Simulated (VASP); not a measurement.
# ZnNi (P4/mmm) in VASP: further runs, part 2 of 3

VASP 6.6.1.

**4. Single point, PBEsol+D4, collinear spin, ferromagnetic start**

This run uses another cell than the first one, of 11.27 Å³/atom.

The input, INCAR:

```
  PREC = Accurate
  ENCUT = 520
  EDIFF = 1E-6
  ISMEAR = 0
  SIGMA = 0.1
  LREAL = False
  LASPH = True
  NELM = 150
  ALGO = Normal
  ISIF = 2
  LWAVE = False
  LCHARG = True
  ISPIN = 2
  MAGMOM = 0 2
  LORBIT = 11
  LMAXMIX = 4
  GGA = PS
  IVDW = 13
  LELF = True
  LVHAR = True
  NBANDS = 22
```

The input, KPOINTS:

```
regular mesh
0
Gamma
  8 8 7
```

The input, POSCAR:

```
ZnNi
1.0
    2.6766592430      0.0000000000      0.0000000000
    0.0000000000      2.6766592430      0.0000000000
    0.0000000000      0.0000000000      3.1447429096
Zn Ni
1 1
Direct
    0.5000000000      0.5000000000      0.5000000000
    0.0000000000      0.0000000000      0.0000000000
```

Command:

```
cat potpaw_PBE.64/Zn/POTCAR potpaw_PBE.64/Ni/POTCAR > POTCAR
mpirun -np 1 vasp_std > vasp.out
```

Wall time 1.9 min (1 thread of Intel Xeon (Emerald Rapids), shared host); peak memory 0.17 GiB.

Results (log left out):

* Free energy: -8.7548 eV
* Pressure: 0.8 GPa
* Band gap on the k mesh: zero (filled and empty bands overlap)
* Net moment: 0.00 μB per cell
* Valence electrons inside the program's atomic spheres: Zn 11.01; Ni 9.39
* Dispersion energy per atom: -0.250 eV

Stress tensor (GPa, compression positive):
```
0.19 0.00 0.00
0.00 0.19 0.00
0.00 0.00 1.87
```

Levels at points of the mesh, in eV from the Fermi level:
Spin up:
| k point | band 7 | band 8 | band 9 | band 10 | band 11 | band 12 | band 13 | band 14 | band 15 | band 16 |
| --- | --- | --- | --- | --- | --- | --- | --- | --- | --- | --- |
| (0.00, 0.00, 0.00) | -2.53 | -2.31 | -1.00 | -1.00 | -0.78 | 3.81 | 9.68 | 9.68 | 10.22 | 14.84 |
| (0.50, 0.00, 0.00) | -4.16 | -2.45 | -2.40 | -1.58 | -1.09 | 0.32 | 11.22 | 11.50 | 12.51 | 14.26 |
| (0.50, 0.50, 0.00) | -1.61 | -1.42 | -1.42 | -0.69 | -0.69 | -0.38 | 4.86 | 5.37 | 13.26 | 14.80 |
Spin down:
```tsv
k point	band 9	band 10	band 11	band 12	band 13	band 14
(0.00, 0.00, 0.00)	-1.00	-1.00	-0.78	3.81	9.68	9.68
(0.50, 0.00, 0.00)	-2.40	-1.58	-1.09	0.32	11.22	11.50
(0.50, 0.50, 0.00)	-1.42	-0.69	-0.69	-0.38	4.86	5.37
```

Caveat: the moments typed at the start vanished in this run; the PAW data sets were made with another functional, which shifts forces and pressure a little.

**5. Single point, PBEsol+D4, collinear spin, ferromagnetic start**

This run uses another cell than the first one, of 11.26 Å³/atom.

The input, INCAR:

```
SYSTEM = ZnNi
PREC     = Accurate       ! precision mode
ENCUT    = 520            ! plane-wave cutoff, eV
EDIFF    = 1E-6           ! SCF threshold, eV
ISMEAR   = 0              ! smearing method
SIGMA    = 0.1            ! smearing width, eV
LREAL    = .False.        ! projectors in reciprocal space
LASPH    = .True.         ! aspherical terms in the spheres
NELM     = 150            ! most SCF steps
ALGO     = Normal         ! electronic algorithm
ISIF     = 2              ! what is computed and relaxed
LWAVE    = .False.        ! write WAVECAR
LCHARG   = .False.        ! write CHGCAR
ISPIN    = 2              ! spin polarisation
MAGMOM   = 0 2            ! initial moments
LORBIT   = 11             ! projections on sites
LMAXMIX  = 4              ! l up to which the mixer works
GGA      = PS             ! functional
IVDW     = 13             ! dispersion correction
NBANDS   = 22             ! bands
```

The input, KPOINTS:

```
regular mesh
0
Gamma
  8 8 7
  0 0 0
```

The input, POSCAR:

```
ZnNi
1.0
    2.6504758868      0.0000000000      0.0000000000
    0.0000000000      2.6504758868      0.0000000000
    0.0000000000      0.0000000000      3.2060331201
Zn Ni
1 1
Direct
    0.5000000000      0.5000000000      0.5000000000
    0.0000000000      0.0000000000      0.0000000000
```

Potentials or basis: VASP PAW PBE potentials, release 64 (Zn, Ni).

Command:

```
cat potpaw_PBE.64/Zn/POTCAR potpaw_PBE.64/Ni/POTCAR > POTCAR
mpirun -np 1 vasp_std > vasp.out
```

OUTCAR:

```text
SYSTEM = ZnNi
   PREC = Accurate
   ENCUT = 520
   EDIFF = 1E-6
   ISMEAR = 0
   LREAL = .False.
   LASPH = .True.
   NELM = 150
   ISIF = 2
   ISPIN = 2
   LORBIT = 11
   GGA = PS
   IVDW = 13

 ion  position               nearest neighbor table
   1  0.500  0.500  0.500-   2 2.47   2 2.47   2 2.47   2 2.47   2 2.47   2 2.47   2 2.47   2 2.47

   2  0.000  0.000  0.000-   1 2.47   1 2.47   1 2.47   1 2.47   1 2.47   1 2.47   1 2.47   1 2.47

  LATTYP: Found a simple tetragonal cell.
 ALAT       =     2.6504758868
 C/A-ratio  =     1.2096065978

  Lattice vectors:

 A1 = (   2.6504758868,   0.0000000000,   0.0000000000)
[... 1424 lines left out ...]
 -----------------------------------------------------------------------------
  energy-cutoff  :      520.00
  volume of cell :       22.52
      direct lattice vectors                 reciprocal lattice vectors
     2.650475887  0.000000000  0.000000000     0.377290737  0.000000000  0.000000000
     0.000000000  2.650475887  0.000000000     0.000000000  0.377290737  0.000000000
     0.000000000  0.000000000  3.206033120     0.000000000  0.000000000  0.311911937

 POSITION                                       TOTAL-FORCE (eV/Angst)
 -----------------------------------------------------------------------------------
      1.32524      1.32524      1.60302         0.000000      0.000000      0.000000
      0.00000      0.00000      0.00000         0.000000      0.000000      0.000000
 -----------------------------------------------------------------------------------
    total drift:                               -0.000000      0.000000      0.000000

  FREE ENERGIE OF THE ION-ELECTRON SYSTEM (eV)
  ---------------------------------------------------
  free  energy   TOTEN  =        -8.7572060994 eV

  energy  without entropy=       -8.7521514488  energy(sigma->0) =       -8.75467877

 total charge

# of ion       s       p       d       tot
------------------------------------------
    1        0.630   0.616   9.759  11.005
    2        0.455   0.481   8.454   9.390
--------------------------------------------------
tot          1.085   1.097  18.212  20.395

 magnetization (x)

# of ion       s       p       d       tot
------------------------------------------
    1       -0.000  -0.000   0.000  -0.000
    2       -0.000   0.000   0.000   0.000
--------------------------------------------------
tot         -0.000  -0.000   0.000   0.000
```

stdout:

```text
POSCAR found type information on POSCAR ZnNi
 POSCAR found :  2 types and       2 ions
 scaLAPACK will be used
 -----------------------------------------------------------------------------
|                                                                             |
|                                                                             |
|     You enforced a specific xc type in the INCAR file but a different       |
|     I HOPE YOU KNOW WHAT YOU ARE DOING!                                     |
|                                                                             |
 -----------------------------------------------------------------------------

 LDA part: xc-table for (Slater+PW92), standard interpolation
 POSCAR, INCAR and KPOINTS ok, starting setup
 FFT: planning ... GRIDC
 FFT: planning ... GRID_SOFT
 FFT: planning ... GRID
 WAVECAR not read
 entering main loop
```

Run time: 95 s. Hardware: 1 thread of Intel Xeon (Emerald Rapids), shared host; peak memory 0.17 GiB.

Results:

```
Free energy                                           : -8.7572 eV
Pressure                                              : 0.8 GPa
Band gap on the k mesh                                : zero (filled and empty bands overlap)
Net moment                                            : 0.00 μB per cell
Valence electrons inside the program's atomic spheres : Zn 11.01; Ni 9.39
Dispersion energy per atom                            : -0.250 eV
```

Caveat: the moments typed at the start vanished in this run; the PAW data sets were made with another functional, which shifts forces and pressure a little.

**6. Single point, PBEsol+D4, collinear spin, ferromagnetic start**

This run uses another cell than the first one, of 11.96 Å³/atom.

The input, INCAR:

```
ALGO     = Normal         # electronic algorithm
EDIFF    = 1E-6           # SCF threshold, eV
ENCUT    = 520            # plane-wave cutoff, eV
GGA      = PS             # functional
ISIF     = 2              # what is computed and relaxed
ISMEAR   = 0              # smearing method
ISPIN    = 2              # spin polarisation
IVDW     = 13             # dispersion correction
LASPH    = True           # aspherical terms in the spheres
LCHARG   = True           # write CHGCAR
LELF     = True           # ELF
LMAXMIX  = 4              # l up to which the mixer works
LORBIT   = 11             # projections on sites
LREAL    = False          # projectors in reciprocal space
LVHAR    = True         
LWAVE    = False          # write WAVECAR
MAGMOM   = 0 2            # initial moments
NBANDS   = 22             # bands
NELM     = 150            # most SCF steps
PREC     = Accurate       # precision mode
SIGMA    = 0.1            # smearing width, eV
```

The input, KPOINTS:

```
k-points
0
Gamma
  8 8 7
```

The input, POSCAR:

```
ZnNi
1.0
    2.7356393802      0.0000000000      0.0000000000
    0.0000000000      2.7356393802      0.0000000000
    0.0000000000      0.0000000000      3.1955198634
Zn Ni
1 1
Direct
    0.5000000000      0.5000000000      0.5000000000
    0.0000000000      0.0000000000      0.0000000000
```

Potentials or basis: VASP PAW PBE potentials, release 64 (Zn, Ni).

Command:

```
cat potpaw_PBE.64/Zn/POTCAR potpaw_PBE.64/Ni/POTCAR > POTCAR
mpirun -np 1 vasp_std > vasp.out
```

It took 95 s on 1 thread of Intel Xeon (Emerald Rapids), shared host; peak memory 0.17 GiB.

It converged, with:

- Free energy: -8.7169 eV
- Pressure: -8.7 GPa
- Band gap on the k mesh: zero (filled and empty bands overlap)
- Net moment: 0.00 μB per cell
- Valence electrons inside the program's atomic spheres: Zn 10.92; Ni 9.29
- Dispersion energy per atom: -0.236 eV

Stress tensor (GPa, compression positive):
```
-9.29  0.00  0.00
 0.00 -9.29  0.00
 0.00  0.00 -7.50
```

Levels at points of the mesh, in eV from the Fermi level:
Spin up:
| k point | band 9 | band 10 | band 11 | band 12 | band 13 | band 14 |
| --- | --- | --- | --- | --- | --- | --- |
| (0.00, 0.00, 0.00) | -0.93 | -0.93 | -0.73 | 3.83 | 9.25 | 9.25 |
| (0.50, 0.00, 0.00) | -2.18 | -1.45 | -1.00 | 0.27 | 10.80 | 11.14 |
| (0.50, 0.50, 0.00) | -1.33 | -0.59 | -0.59 | -0.36 | 4.43 | 4.99 |
Spin down:
```tsv
k point	band 9	band 10	band 11	band 12	band 13	band 14
(0.00, 0.00, 0.00)	-0.93	-0.93	-0.73	3.83	9.26	9.26
(0.50, 0.00, 0.00)	-2.18	-1.45	-1.00	0.27	10.80	11.14
(0.50, 0.50, 0.00)	-1.33	-0.58	-0.58	-0.36	4.43	4.99
```

Caveat: the cell stands under tension; the moments typed at the start vanished in this run; the PAW data sets were made with another functional, which shifts forces and pressure a little.

(Continued in part 3 of 3.)
